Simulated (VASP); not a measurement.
# NaMgF3 (Neighborite) (Pm-3m) in VASP: notebook, part 2 of 2

VASP 6.6.1. The steps go on from the part before.

## 3. Single point, PBEsol

This run uses another cell than the first one, of 11.41 Å³/atom, 1.032 times its volume.

INCAR reads:

```
  PREC = Accurate
  ENCUT = 520
  EDIFF = 1E-7
  ISMEAR = 0
  SIGMA = 0.01
  LREAL = False
  LASPH = True
  NELM = 80
  ALGO = Normal
  ISIF = 2
  LWAVE = False
  LCHARG = False
  GGA = PS
  NBANDS = 23
```

KPOINTS reads:

```
Automatic mesh
0
Gamma
  6 6 6
```

POSCAR reads:

```
NaMgF3
1.0
    3.8499857934      0.0000000000      0.0000000000
    0.0000000000      3.8499857934      0.0000000000
    0.0000000000      0.0000000000      3.8499857934
Na Mg F
1 1 3
Direct
    0.0000000000      0.0000000000      0.0000000000
    0.5000000000      0.5000000000      0.5000000000
    0.5000000000      0.5000000000      0.0000000000
    0.0000000000      0.5000000000      0.5000000000
    0.5000000000      0.0000000000      0.5000000000
```

Potentials or basis: VASP PAW PBE potentials, release 64 (Na_pv, Mg, F).

Command:

```
$ cat potpaw_PBE.64/Na_pv/POTCAR potpaw_PBE.64/Mg/POTCAR potpaw_PBE.64/F/POTCAR > POTCAR
$ mpirun -np 1 vasp_std > vasp.out
```

OUTCAR:

```text
PREC = Accurate
   ENCUT = 520
   EDIFF = 1E-7
   ISMEAR = 0
   LREAL = False
   LASPH = True
   NELM = 80
   ISIF = 2
   GGA = PS

 ion  position               nearest neighbor table
   1  0.000  0.000  0.000-
   2  0.500  0.500  0.500-   3 1.92   4 1.92   5 1.92   3 1.92   5 1.92   4 1.92
   3  0.500  0.500  0.000-   2 1.92   2 1.92
   4  0.000  0.500  0.500-   2 1.92   2 1.92
   5  0.500  0.000  0.500-   2 1.92   2 1.92

  LATTYP: Found a simple cubic cell.
 ALAT       =     3.8499857934

  Lattice vectors:

 A1 = (   3.8499857934,   0.0000000000,   0.0000000000)
 A2 = (   0.0000000000,   3.8499857934,   0.0000000000)
 A3 = (   0.0000000000,   0.0000000000,   3.8499857934)

Analysis of symmetry for initial positions (statically):
=====================================================================
 Subroutine PRICEL returns:
 Original cell was already a primitive cell.

 Routine SETGRP: Setting up the symmetry group for a
 simple cubic supercell.

 Subroutine GETGRP returns: Found 48 space group operations
 (whereof 48 operations were pure point group operations)
 out of a pool of 48 trial point group operations.

The static configuration has the point symmetry O_h .

Analysis of symmetry for dynamics (positions and initial velocities):
=====================================================================
 Subroutine PRICEL returns:
 Original cell was already a primitive cell.

 Routine SETGRP: Setting up the symmetry group for a
 simple cubic supercell.

 Subroutine GETGRP returns: Found 48 space group operations
 (whereof 48 operations were pure point group operations)
 out of a pool of 48 trial point group operations.
[... 116 lines left out ...]
   EFERMI =   0.00;   METHOD = LEGACY
   ISMEAR =     0;   SIGMA  =   0.01  broadening in eV -4-tet -1-fermi 0-gaus
   EFERMI_NEDOS =   21; number of points for ismear=-14 and -15
   IALGO  =     38    algorithm
   IMIX   =      4    mixing-type and parameters
     AMIX     =   0.40;   BMIX     =  1.00
     AMIX_MAG =   1.60;   BMIX_MAG =  1.00
  volume/ion in A,a.u.               =      11.41        77.02
  Fermi-wavevector in a.u.,A,eV,Ry     =   1.321264  2.496826 23.752199  1.745737
  Thomas-Fermi vector in A             =   2.451030
   LORBIT       =      0    0 simple, 1 ext, 2 COOP (PROOUT), +10 PAW based schemes
   GGA     = PS    functional components
   LHFCALC =     F    Hartree Fock is set to
   AEXX    =    0.0000 exact exchange contribution
   IVDW    =     0    specifies the selected vdW correction
   LEPSILON=     F    determine dielectric tensor
   LRPA    =     F    only Hartree local field effects (RPA)
 non-spin polarized calculation
 Gauss-broadening in eV      SIGMA  =   0.01
  energy-cutoff  :      520.00
  volume of cell :       57.07
 maximum number of plane-waves:      1568
 NGX is ok and might be reduce to    30
   NGX = 15   NGY = 15   NGZ = 15

 number of electron      30.0000049 magnetization

 Free energy of the ion-electron system (eV)
  ---------------------------------------------------
  ext. energy  EPLUGINS =         0.00000000
  ---------------------------------------------------
  free energy    TOTEN  =       -24.99296734 eV

  energy without entropy =      -24.99296734  energy(sigma->0) =      -24.99296734

 E-fermi :  -1.2082     XC(G=0):  -9.7307

 val. band max:       -1.3289251251   @ k =   0.5000   0.5000   0.5000
 cond. band min:       4.8499559605   @ k =   0.0000   0.0000   0.0000
 fundamental gap:      6.1788810855
 Fermi energy:        -1.2082387155

 k-point     1 :       0.0000    0.0000    0.0000
  band No.  band energies     occupation
      1     -21.7496      2.00000
      2     -21.2507      2.00000
      3     -21.2507      2.00000
      4     -21.2507      2.00000
      5     -20.8293      2.00000
      6     -20.8293      2.00000
[... 509 lines left out ...]
     22      12.2529      0.00000
     23      15.3563      0.00000

------------------------ aborting loop because EDIFF is reached ----------------------------------------

  FORCE on cell =-STRESS in cart. coord.  units (eV):
  Direction    XX          YY          ZZ          XY          YZ          ZX
  --------------------------------------------------------------------------------------
  -------------------------------------------------------------------------------------
  Total        1.0997968      1.0997968      1.0997968     -0.0000000      0.0000000     -0.0000000
  in kB       30.8777505     30.8777505     30.8777505     -0.0000000      0.0000000     -0.0000000
  external PRESSURE =      30.8777505 kB  Pullay stress =       0.0000000 kB

 VOLUME and BASIS-vectors are now :
 -----------------------------------------------------------------------------
  energy-cutoff  :      520.00
  volume of cell :       57.07
      direct lattice vectors                 reciprocal lattice vectors
     3.849985793  0.000000000  0.000000000     0.259741218  0.000000000  0.000000000
     0.000000000  3.849985793  0.000000000     0.000000000  0.259741218  0.000000000
     0.000000000  0.000000000  3.849985793     0.000000000  0.000000000  0.259741218

 POSITION                                       TOTAL-FORCE (eV/Angst)
 -----------------------------------------------------------------------------------
      0.00000      0.00000      0.00000         0.000000      0.000000      0.000000
      1.92499      1.92499      1.92499         0.000000      0.000000      0.000000
      1.92499      1.92499      0.00000         0.000000      0.000000      0.000000
      0.00000      1.92499      1.92499         0.000000      0.000000      0.000000
      1.92499      0.00000      1.92499         0.000000      0.000000      0.000000
 -----------------------------------------------------------------------------------
    total drift:                                0.000000      0.000000     -0.000000

  FREE ENERGIE OF THE ION-ELECTRON SYSTEM (eV)
  ---------------------------------------------------
  free  energy   TOTEN  =       -24.9929673424 eV

  energy  without entropy=      -24.9929673424  energy(sigma->0) =      -24.99296734
```

Wall time 45 s (1 thread of Intel Xeon 8259CL, shared host); peak memory 0.18 GiB.

What came out:

```yaml
Free_energy: -24.9930 eV
Pressure: 3.1 GPa
Band_gap_on_the_k_mesh: 6.18 eV, indirect (least direct gap 6.65 eV)
```

Caveat: the PAW data sets were made with another functional, which shifts forces and pressure a little. A k mesh can miss the band edges.

## 4. Single point, PBEsol

This run uses another cell than the first one, of 11.76 Å³/atom, 1.063 times its volume.

INCAR reads:

```
PREC     = Accurate       # precision mode
ENCUT    = 520            # plane-wave cutoff, eV
EDIFF    = 1E-7           # SCF threshold, eV
ISMEAR   = 0              # smearing method
SIGMA    = 0.01           # smearing width, eV
LREAL    = F              # projectors in reciprocal space
LASPH    = T              # aspherical terms in the spheres
NELM     = 80             # most SCF steps
ALGO     = Normal         # electronic algorithm
ISIF     = 2              # what is computed and relaxed
LWAVE    = F              # write WAVECAR
LCHARG   = T              # write CHGCAR
GGA      = PS             # functional
LELF     = T              # ELF
LVHAR    = T            
NBANDS   = 23             # bands
```

KPOINTS reads:

```
regular mesh
0
Gamma
  6 6 6
```

POSCAR: that of step 3 with these lines changed.

```diff
@@ -2,5 +2,5 @@
 1.0
-    3.8499857934      0.0000000000      0.0000000000
-    0.0000000000      3.8499857934      0.0000000000
-    0.0000000000      0.0000000000      3.8499857934
+    3.8888771710      0.0000000000      0.0000000000
+    0.0000000000      3.8888771710      0.0000000000
+    0.0000000000      0.0000000000      3.8888771710
 Na Mg F
```

Command:

```
$ cat potpaw_PBE.64/Na_pv/POTCAR potpaw_PBE.64/Mg/POTCAR potpaw_PBE.64/F/POTCAR > POTCAR
$ mpirun -np 1 vasp_std > vasp.out
```

Wall time 46 s (1 thread of Intel Xeon 8259CL, shared host); peak memory 0.18 GiB.

The run converged. Its results:

- Free energy: -25.0165 eV
- Pressure: 0.6 GPa
- Band gap on the k mesh: 6.04 eV, indirect (least direct gap 6.50 eV)

Levels at points of the mesh, in eV from the valence-band top:
| k point | band 13 | band 14 | band 15 | band 16 | band 17 | band 18 |
| --- | --- | --- | --- | --- | --- | --- |
| (0.00, 0.00, 0.00) | -0.46 | -0.46 | -0.46 | 6.04 | 13.54 | 13.54 |
| (0.50, 0.00, 0.00) | -0.91 | -0.54 | -0.54 | 9.08 | 9.47 | 15.02 |
| (0.50, 0.50, 0.00) | -1.10 | -1.10 | -0.01 | 10.72 | 11.27 | 11.27 |
| (0.50, 0.50, 0.50) | 0.00 | 0.00 | 0.00 | 10.46 | 13.00 | 13.00 |

Caveat: the PAW data sets were made with another functional, which shifts forces and pressure a little. A k mesh can miss the band edges.

## 5. The runs side by side

| cell | gap on the mesh (eV) | pressure (GPa) |
| --- | --- | --- |
| a = 3.810 Å, 5 atoms | 6.33 | 6.0 |
| a = 3.850 Å, 5 atoms | 6.18 | 3.1 |
| a = 3.889 Å, 5 atoms | 6.04 | 0.6 |

Alike in all rows: task single point; level PBEsol; potentials or basis VASP PAW PBE potentials, release 64 (Na_pv, Mg, F); no spin polarisation; k mesh 6 × 6 × 6; cutoff (eV) 520; smearing gaussian 0.01 eV.

Caveats: the PAW data sets were made with another functional, which shifts forces and pressure a little.

Total energies depend on the potentials used, so only differences within one code and one set of settings carry meaning.
